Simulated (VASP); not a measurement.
# Si (P6_3/mmc) in VASP: further runs

Si is run at these levels: r2SCAN; tasks: single point.

All numbers are computed with VASP 6.6.1; they aren't measurements. Logs are shortened: lines on timing, memory, paths and dates and some standing lists are left out, and cuts for length are marked.

### 1 The cell of the first run

Symmetry: P6_3/mmc, No. 194, hexagonal system. The conventional cell has a = 3.525 Å, b = 3.525 Å, c = 5.826 Å, α = 90.00°, β = 90.00°, γ = 120.00°. Within 2.9 Å of Si (site symmetry 3m) lie 4 Si at 2.16 to 2.18 Å.

This isn't the form of Si at room conditions, which is diamond.

### 2 Single point, r2SCAN (strain -0.080 along x and y, -0.080 along z)

POSCAR reads:

```
Si
1.0
    3.5248120637      0.0000000000      0.0000000000
   -1.7624060319      3.0525767907      0.0000000000
    0.0000000000      0.0000000000      5.8260122402
Si
4
Direct
    0.3333333333      0.6666666667      0.0630095000
    0.6666666667      0.3333333333      0.5630095000
    0.3333333333      0.6666666667      0.4369905000
    0.6666666667      0.3333333333      0.9369905000
```

INCAR.step1 reads:

```
ALGO = Normal ; EDIFF = 1E-4
ENCUT = 520 ; GGA = PE
ISMEAR = 0 ; LASPH = True
LCHARG = False ; LREAL = False
LWAVE = True ; NBANDS = 16
NELM = 100 ; PREC = Accurate
SIGMA = 0.05
```

INCAR.step2 reads:

```
ALGO = Normal ; EDIFF = 1E-7
ENCUT = 520 ; ISIF = 2
ISMEAR = 0 ; ISTART = 1
LASPH = True ; LCHARG = True
LELF = True ; LMIXTAU = True
LREAL = False ; LVHAR = True
LWAVE = False ; METAGGA = R2SCAN
NBANDS = 16 ; NELM = 100
PREC = Accurate ; SIGMA = 0.05
```

KPOINTS reads:

```
k-points
0
Gamma
  12 12 6
```

Potentials or basis: VASP PAW PBE potentials, release 64 (Si).

Started as:

```console
cat potpaw_PBE.64/Si/POTCAR > POTCAR
cp INCAR.step1 INCAR
mpirun -np 1 vasp_std > vasp.out
cp INCAR.step2 INCAR
mpirun -np 1 vasp_std > vasp.out
```

OUTCAR:

```text
EDIFF = 1E-7
   ENCUT = 520
   ISIF = 2
   ISMEAR = 0
   ISTART = 1
   LASPH = True
   LREAL = False
   METAGGA = R2SCAN
   NELM = 100
   PREC = Accurate

 ion  position               nearest neighbor table
   1  0.333  0.667  0.063-   4 2.16   4 2.16   4 2.16   3 2.18
   2  0.667  0.333  0.563-   3 2.16   3 2.16   3 2.16   4 2.18
   3  0.333  0.667  0.437-   2 2.16   2 2.16   2 2.16   1 2.18
   4  0.667  0.333  0.937-   1 2.16   1 2.16   1 2.16   2 2.18

  LATTYP: Found a hexagonal cell.
 ALAT       =     3.5248120637
 C/A-ratio  =     1.6528575524

  Lattice vectors:

 A1 = (   3.5248120637,   0.0000000000,   0.0000000000)
 A2 = (  -1.7624060319,   3.0525767907,   0.0000000000)
 A3 = (   0.0000000000,   0.0000000000,   5.8260122402)

Analysis of symmetry for initial positions (statically):
=====================================================================
 Subroutine PRICEL returns:
 Original cell was already a primitive cell.

 Routine SETGRP: Setting up the symmetry group for a
 hexagonal supercell.

 Subroutine GETGRP returns: Found 24 space group operations
 (whereof 12 operations were pure point group operations)
 out of a pool of 24 trial point group operations.

The static configuration has the point symmetry D_3d.
 The point group associated with its full space group is D_6h.

Analysis of symmetry for dynamics (positions and initial velocities):
=====================================================================
 Subroutine PRICEL returns:
 Original cell was already a primitive cell.

 Routine SETGRP: Setting up the symmetry group for a
 hexagonal supercell.

 Subroutine GETGRP returns: Found 24 space group operations
 (whereof 12 operations were pure point group operations)
 out of a pool of 24 trial point group operations.

The dynamic configuration has the point symmetry D_3d.
 The point group associated with its full space group is D_6h.

 Subroutine INISYM returns: Found 24 space group operations
 (whereof 12 operations are pure point group operations),
 and found     1 'primitive' translations

----------------------------------------------------------------------------------------

                                     Primitive cell

  volume of cell :      62.6865

  direct lattice vectors                    reciprocal lattice vectors
     3.524812064  0.000000000  0.000000000     0.283703069  0.163796043  0.000000000
    -1.762406032  3.052576791  0.000000000     0.000000000  0.327592086  0.000000000
     0.000000000  0.000000000  5.826012240     0.000000000  0.000000000  0.171643992

  length of vectors
     3.524812064  3.524812064  5.826012240     0.327592086  0.327592086  0.171643992

  position of ions in fractional coordinates (direct lattice)
     0.333333333  0.666666667  0.063009500
     0.666666667  0.333333333  0.563009500
     0.333333333  0.666666667  0.436990500
     0.666666667  0.333333333  0.936990500

  ion indices of the primitive-cell ions
   primitive index   ion index
                 1           1
                 2           2
                 3           3
                 4           4

----------------------------------------------------------------------------------------

 KPOINTS: k-points

Automatic generation of k-mesh.
 Grid dimensions read from file:
 generate k-points for:   12   12    6

 Generating k-lattice:

  Cartesian coordinates                     Fractional coordinates (reciprocal lattice)
     0.023641922  0.013649670  0.000000000     0.083333333 -0.000000000  0.000000000
     0.000000000  0.027299341  0.000000000     0.000000000  0.083333333  0.000000000
     0.000000000  0.000000000  0.028607332     0.000000000  0.000000000  0.166666667

  Length of vectors
     0.027299341  0.027299341  0.028607332

  Shift w.r.t. Gamma in fractional coordinates (k-lattice)
     0.000000000  0.000000000  0.000000000

 Subroutine IBZKPT returns following result:
 ===========================================

 Found     76 irreducible k-points:

 Following reciprocal coordinates:
            Coordinates               Weight
  0.000000  0.000000  0.000000      1.000000
  0.083333 -0.000000  0.000000      6.000000
  0.166667  0.000000  0.000000      6.000000
  0.250000  0.000000  0.000000      6.000000
  0.333333  0.000000  0.000000      6.000000
  0.416667 -0.000000  0.000000      6.000000
[... 16 lines left out ...]
  0.250000  0.000000  0.166667     12.000000
  0.333333  0.000000  0.166667     12.000000
 [... further k-points ...]
   k-points           NKPTS =     76   k-points in BZ     NKDIM =     76   number of bands    NBANDS=     16
   number of dos      NEDOS =    301   number of ions     NIONS =      4
   total plane-waves  NPLWV =  37632
   dimension x,y,z NGX =    28 NGY =   28 NGZ =   48
   dimension x,y,z NGXF=    56 NGYF=   56 NGZF=   96
   ions per type =               4
   NGX,Y,Z   is equivalent  to a cutoff of  13.21, 13.21, 13.70 a.u.
   NGXF,Y,Z  is equivalent  to a cutoff of  26.41, 26.41, 27.39 a.u.
 SYSTEM =  unknown system
   PREC   = accura    normal or accurate (medium, high low for compatibility)
   ISTART =      1    job   : 0-new  1-cont  2-samecut
   ICHARG =      0    charge: 1-file 2-atom 10-const
   ISPIN  =      1    spin polarized calculation?
   LNONCOLLINEAR =      F non collinear calculations
   LSORBIT =      F    spin-orbit coupling
   LASPH  =      T    aspherical Exc in radial PAW
   ENCUT  =  520.0 eV  38.22 Ry    6.18 a.u.   6.55  6.55 10.83*2*pi/ulx,y,z
   NELM   =    100;   NELMIN=  2; NELMDL=  0     # of ELM steps
   EDIFF  = 0.1E-06   stopping-criterion for ELM
   LREAL  =      F    real-space projection
   EDIFFG = 0.1E-05   stopping-criterion for IOM
   NSW    =      0    number of steps for IOM
   IBRION =     -1    ionic relax: 0-MD 1-quasi-New 2-CG
   NFREE  =      0    steps in history (QN), initial steepest desc. (CG)
   ISIF   =      2    stress and relaxation
   ISYM   =      2    0-nonsym 1-usesym 2-fastsym
   POTIM  = 0.5000    time-step for ionic-motion
   TEBEG  =    0.0;   TEEND  =   0.0 temperature during run
   PSTRESS=    0.0 pullay stress
   NELECT =      16.0000    total number of electrons
   NUPDOWN=      -1.0000    fix difference up-down
   EMIN   =  10.00;   EMAX   =-10.00  energy-range for DOS
   EFERMI =   0.00;   METHOD = LEGACY
   ISMEAR =     0;   SIGMA  =   0.05  broadening in eV -4-tet -1-fermi 0-gaus
   EFERMI_NEDOS =   21; number of points for ismear=-14 and -15
   IALGO  =     38    algorithm
   IMIX   =      4    mixing-type and parameters
     AMIX     =   0.40;   BMIX     =  1.00
     AMIX_MAG =   1.60;   BMIX_MAG =  1.00
  volume/ion in A,a.u.               =      15.67       105.76
  Fermi-wavevector in a.u.,A,eV,Ry     =   1.038461  1.962407 14.672539  1.078401
  Thomas-Fermi vector in A             =   2.172946
   LORBIT       =      0    0 simple, 1 ext, 2 COOP (PROOUT), +10 PAW based schemes
   METAGGA = R2SCAN    functional components
   LHFCALC =     F    Hartree Fock is set to
   AEXX    =    0.0000 exact exchange contribution
   IVDW    =     0    specifies the selected vdW correction
   LEPSILON=     F    determine dielectric tensor
   LRPA    =     F    only Hartree local field effects (RPA)
 non-spin polarized calculation
 Gauss-broadening in eV      SIGMA  =   0.05
  energy-cutoff  :      520.00
  volume of cell :       62.69
 maximum number of plane-waves:      1714
 NGX is ok and might be reduce to    28
   NGX = 13   NGY = 13   NGZ = 21

 number of electron      16.0000000 magnetization

 Free energy of the ion-electron system (eV)
  ---------------------------------------------------
  ext. energy  EPLUGINS =         0.00000000
  ---------------------------------------------------
  free energy    TOTEN  =       -33.23261666 eV

  energy without entropy =      -33.23249141  energy(sigma->0) =      -33.23255404

 E-fermi :   8.8459     XC(G=0): -10.8667

 val. band max:        8.8243254364   @ k =   0.3333   0.3333   0.0000
 cond. band min:       8.8774241493   @ k =   0.5000   0.0000   0.0000
 fundamental gap:      0.0530987129
 Fermi energy:         8.8459381176

 k-point     1 :       0.0000    0.0000    0.0000
  band No.  band energies     occupation
      1      -5.9607      2.00000
      2      -2.8341      2.00000
      3      -0.1737      2.00000
      4       6.8991      2.00000
      5       6.8991      2.00000
      6       8.4035      2.00000
[... 8 lines left out ...]
     15      14.8597      0.00000
     16      14.8597      0.00000

 k-point     2 :       0.0833   -0.0000    0.0000
  band No.  band energies     occupation
      1      -5.8562      2.00000
      2      -2.7289      2.00000
      3      -0.0945      2.00000
      4       6.1050      2.00000
      5       6.6553      2.00000
      6       8.2426      2.00000
[... 8 lines left out ...]
     15      14.2521      0.00000
     16      14.6566      0.00000

 k-point     3 :       0.1667    0.0000    0.0000
  band No.  band energies     occupation
      1      -5.5447      2.00000
      2      -2.4149      2.00000
      3       0.1256      2.00000
      4       4.5894      2.00000
      5       6.1365      2.00000
      6       6.9792      2.00000
[... 8 lines left out ...]
     15      14.4663      0.00000
     16      15.0315      0.00000

 k-point     4 :       0.2500    0.0000    0.0000
  band No.  band energies     occupation
      1      -5.0337      2.00000
      2      -1.8985      2.00000
      3       0.3898      2.00000
      4       3.1007      2.00000
      5       5.4264      2.00000
      6       5.6087      2.00000
[... 8 lines left out ...]
     15      15.1021      0.00000
     16      16.5328      0.00000
[... 324 lines left out ...]
 k-point    22 :       0.1667    0.0000    0.1667
  band No.  band energies     occupation
      1      -5.4291      2.00000
      2      -2.9204      2.00000
      3       0.8272      2.00000
      4       4.7009      2.00000
      5       6.2307      2.00000
      6       6.4628      2.00000
[... 8 lines left out ...]
     15      14.6530      0.00000
     16      14.8747      0.00000

 k-point    23 :       0.2500    0.0000    0.1667
  band No.  band energies     occupation
      1      -4.9188      2.00000
      2      -2.4157      2.00000
      3       1.0483      2.00000
      4       3.2650      2.00000
      5       4.9656      2.00000
      6       5.7043      2.00000
[... 8 lines left out ...]
     15      15.2561      0.00000
     16      16.2508      0.00000

 k-point    24 :       0.3333    0.0000    0.1667
  band No.  band energies     occupation
      1      -4.2292      2.00000
      2      -1.7446      2.00000
      3       0.6816      2.00000
      4       2.6639      2.00000
      5       3.4721      2.00000
      6       5.2875      2.00000
[... 8 lines left out ...]
     15      16.7068      0.00000
     16      17.6129      0.00000

 [... further k-points ...]
[... 5 lines left out ...]
  --------------------------------------------------------------------------------------
  -------------------------------------------------------------------------------------
  Total       15.6276077     15.6276077     16.0560772     -0.0000000     -0.0000000      0.0000000
  in kB      399.4193730    399.4193730    410.3704420     -0.0000000     -0.0000000      0.0000000
  external PRESSURE =     403.0697293 kB  Pullay stress =       0.0000000 kB

 VOLUME and BASIS-vectors are now :
 -----------------------------------------------------------------------------
  energy-cutoff  :      520.00
  volume of cell :       62.69
      direct lattice vectors                 reciprocal lattice vectors
     3.524812064  0.000000000  0.000000000     0.283703069  0.163796043  0.000000000
    -1.762406032  3.052576791  0.000000000     0.000000000  0.327592086  0.000000000
     0.000000000  0.000000000  5.826012240     0.000000000  0.000000000  0.171643992

 POSITION                                       TOTAL-FORCE (eV/Angst)
 -----------------------------------------------------------------------------------
     -0.00000      2.03505      0.36709        -0.000000     -0.000000      0.145902
      1.76241      1.01753      3.28010        -0.000000      0.000000      0.145902
     -0.00000      2.03505      2.54591        -0.000000      0.000000     -0.145902
      1.76241      1.01753      5.45892         0.000000      0.000000     -0.145902
 -----------------------------------------------------------------------------------
    total drift:                               -0.000000     -0.000000     -0.000000

  FREE ENERGIE OF THE ION-ELECTRON SYSTEM (eV)
  ---------------------------------------------------
  free  energy   TOTEN  =       -33.2326166627 eV

  energy  without entropy=      -33.2324914142  energy(sigma->0) =      -33.23255404
```

It took 3.4 min on 1 thread of Intel Xeon 6975P-C, shared host; peak memory 0.22 GiB.

Results:

```yaml
Free_energy: -33.2326 eV
Pressure: 40.3 GPa
Largest_force: 0.146 eV/Å
Band_gap_on_the_k_mesh: zero (bands 8 and 9 overlap by 0.14 eV)
```

Forces in eV/Å, atoms in the order of the input:
```
Si   0.000  0.000  0.146
Si   0.000  0.000  0.146
Si   0.000  0.000 -0.146
Si   0.000  0.000 -0.146
```

Stress tensor (GPa, compression positive):
```
39.94  0.00  0.00
 0.00 39.94  0.00
 0.00  0.00 41.04
```

Caveat: the cell differs from its parent crystal (strain -0.080 along x and y, -0.080 along z); semilocal functionals underestimate gaps, so a narrow gap can read as zero; the PAW data sets were made with another functional, which shifts forces and pressure a little.

### 3 Single point, r2SCAN (strain -0.080 along x and y, -0.040 along z)

POSCAR: that of step 2 with these lines changed.

```diff
@@ -4,3 +4,3 @@
    -1.7624060319      3.0525767907      0.0000000000
-    0.0000000000      0.0000000000      5.8260122402
+    0.0000000000      0.0000000000      6.0793171202
 Si
```

INCAR.step1 reads:

```
SYSTEM = Si
ALGO = Normal
EDIFF = 1E-4
ENCUT = 520
GGA = PE
ISMEAR = 0
LASPH = .TRUE.
LCHARG = .FALSE.
LREAL = .FALSE.
LWAVE = .TRUE.
NBANDS = 16
NELM = 80
PREC = Accurate
SIGMA = 0.05
```

INCAR.step2 reads:

```
SYSTEM = Si
ALGO = Normal
EDIFF = 1E-7
ENCUT = 520
ISIF = 2
ISMEAR = 0
ISTART = 1
LASPH = .TRUE.
LCHARG = .FALSE.
LMIXTAU = .TRUE.
LREAL = .FALSE.
LWAVE = .FALSE.
METAGGA = R2SCAN
NBANDS = 16
NELM = 80
PREC = Accurate
SIGMA = 0.05
```

KPOINTS reads:

```
k-points
0
G
  12 12 6
  0 0 0
```

Potentials or basis: VASP PAW PBE potentials, release 64 (Si).

Started as:

```console
cat potpaw_PBE.64/Si/POTCAR > POTCAR
cp INCAR.step1 INCAR
mpirun -np 1 vasp_std > vasp.out
cp INCAR.step2 INCAR
mpirun -np 1 vasp_std > vasp.out
```

Wall time 3.9 min (1 thread of Intel Xeon 6975P-C, shared host); peak memory 0.22 GiB.

The run converged. Its results:

```
Free energy            : -33.7480 eV
Pressure               : 31.0 GPa
Largest force          : 1.028 eV/Å
Band gap on the k mesh : 0.06 eV (least direct gap 1.81 eV)
```

Forces in eV/Å, atoms in the order of the input:
```
Si   0.000  0.000  1.028
Si   0.000  0.000  1.028
Si   0.000  0.000 -1.028
Si   0.000  0.000 -1.028
```

Stress tensor (GPa, compression positive):
```
36.18  0.00  0.00
 0.00 36.18  0.00
 0.00  0.00 20.71
```

Levels at points of the mesh, in eV from the valence-band top:
```tsv
k point	band 6	band 7	band 8	band 9	band 10	band 11
(0.00, 0.00, 0.00)	-0.72	0.00	0.00	1.81	2.23	2.23
(0.50, 0.00, 0.00)	-3.98	-3.78	-1.94	0.25	2.64	2.79
(0.00, 0.00, 0.50)	-1.04	-1.04	-1.04	3.00	3.00	3.22
(0.50, 0.00, 0.50)	-3.26	-3.05	-3.05	1.00	1.00	1.20
```

Caveat: the cell differs from its parent crystal (strain -0.080 along x and y, -0.040 along z); the stress differs between the axes, so the cell is off its rest shape; the PAW data sets were made with another functional, which shifts forces and pressure a little. A k mesh can miss the band edges.

### 4 Single point, r2SCAN (strain -0.080 along x and y, +0.000 along z)

POSCAR: that of step 3 with these lines changed.

```diff
@@ -4,3 +4,3 @@
    -1.7624060319      3.0525767907      0.0000000000
-    0.0000000000      0.0000000000      6.0793171202
+    0.0000000000      0.0000000000      6.3326220002
 Si
```

INCAR.step1 reads:

```
  PREC = Accurate
  ENCUT = 520
  ISMEAR = 0
  SIGMA = 0.05
  LREAL = False
  LASPH = True
  NELM = 100
  NBANDS = 16
  GGA = PE
  ALGO = Normal
  EDIFF = 1E-4
  LWAVE = True
  LCHARG = False
```

INCAR.step2 reads:

```
  PREC = Accurate
  ENCUT = 520
  EDIFF = 1E-6
  ISMEAR = 0
  SIGMA = 0.05
  LREAL = False
  LASPH = True
  NELM = 100
  ALGO = Normal
  ISIF = 2
  LWAVE = False
  LCHARG = False
  METAGGA = R2SCAN
  LMIXTAU = True
  NBANDS = 16
  ISTART = 1
```

KPOINTS reads:

```
regular mesh
0
Gamma
  12 12 6
```

Started as:

```console
cat potpaw_PBE.64/Si/POTCAR > POTCAR
cp INCAR.step1 INCAR
mpirun -np 1 vasp_std > vasp.out
cp INCAR.step2 INCAR
mpirun -np 1 vasp_std > vasp.out
```

It took 3.6 min on 1 thread of Intel Xeon 6975P-C, shared host; peak memory 0.22 GiB.

Results (log left out):

| Quantity | Value |
| --- | --- |
| Free energy | -33.9687 eV |
| Pressure | 23.8 GPa |
| Largest force | 1.508 eV/Å |
| Band gap on the k mesh | 0.22 eV (least direct gap 1.05 eV) |

Forces on the atoms (eV/Å):
```
Si   0.000  0.000  1.508
Si   0.000  0.000  1.508
Si   0.000  0.000 -1.508
Si   0.000  0.000 -1.508
```

Stress tensor (GPa, compression positive):
```
32.70  0.00  0.00
 0.00 32.70  0.00
 0.00  0.00  6.07
```

Levels at points of the mesh, in eV from the valence-band top:
| k point | band 4 | band 5 | band 6 | band 7 | band 8 | band 9 | band 10 | band 11 | band 12 | band 13 |
| --- | --- | --- | --- | --- | --- | --- | --- | --- | --- | --- |
| (0.00, 0.00, 0.00) | -1.41 | -1.41 | -0.89 | 0.00 | 0.00 | 1.05 | 2.50 | 2.50 | 2.82 | 4.47 |
| (0.50, 0.00, 0.00) | -7.30 | -5.64 | -3.75 | -3.49 | -1.96 | 0.53 | 2.55 | 2.68 | 3.53 | 4.09 |
| (0.00, 0.00, 0.50) | -5.47 | -0.84 | -0.84 | -0.84 | -0.84 | 3.17 | 3.17 | 3.37 | 3.37 | 3.37 |
| (0.50, 0.00, 0.50) | -8.55 | -3.31 | -3.31 | -2.87 | -2.87 | 0.79 | 0.79 | 1.33 | 1.33 | 6.11 |

Caveat: the cell differs from its parent crystal (strain -0.080 along x and y, +0.000 along z); the stress differs between the axes, so the cell is off its rest shape; the PAW data sets were made with another functional, which shifts forces and pressure a little. A k mesh can miss the band edges.

[end of part 1 of 2]
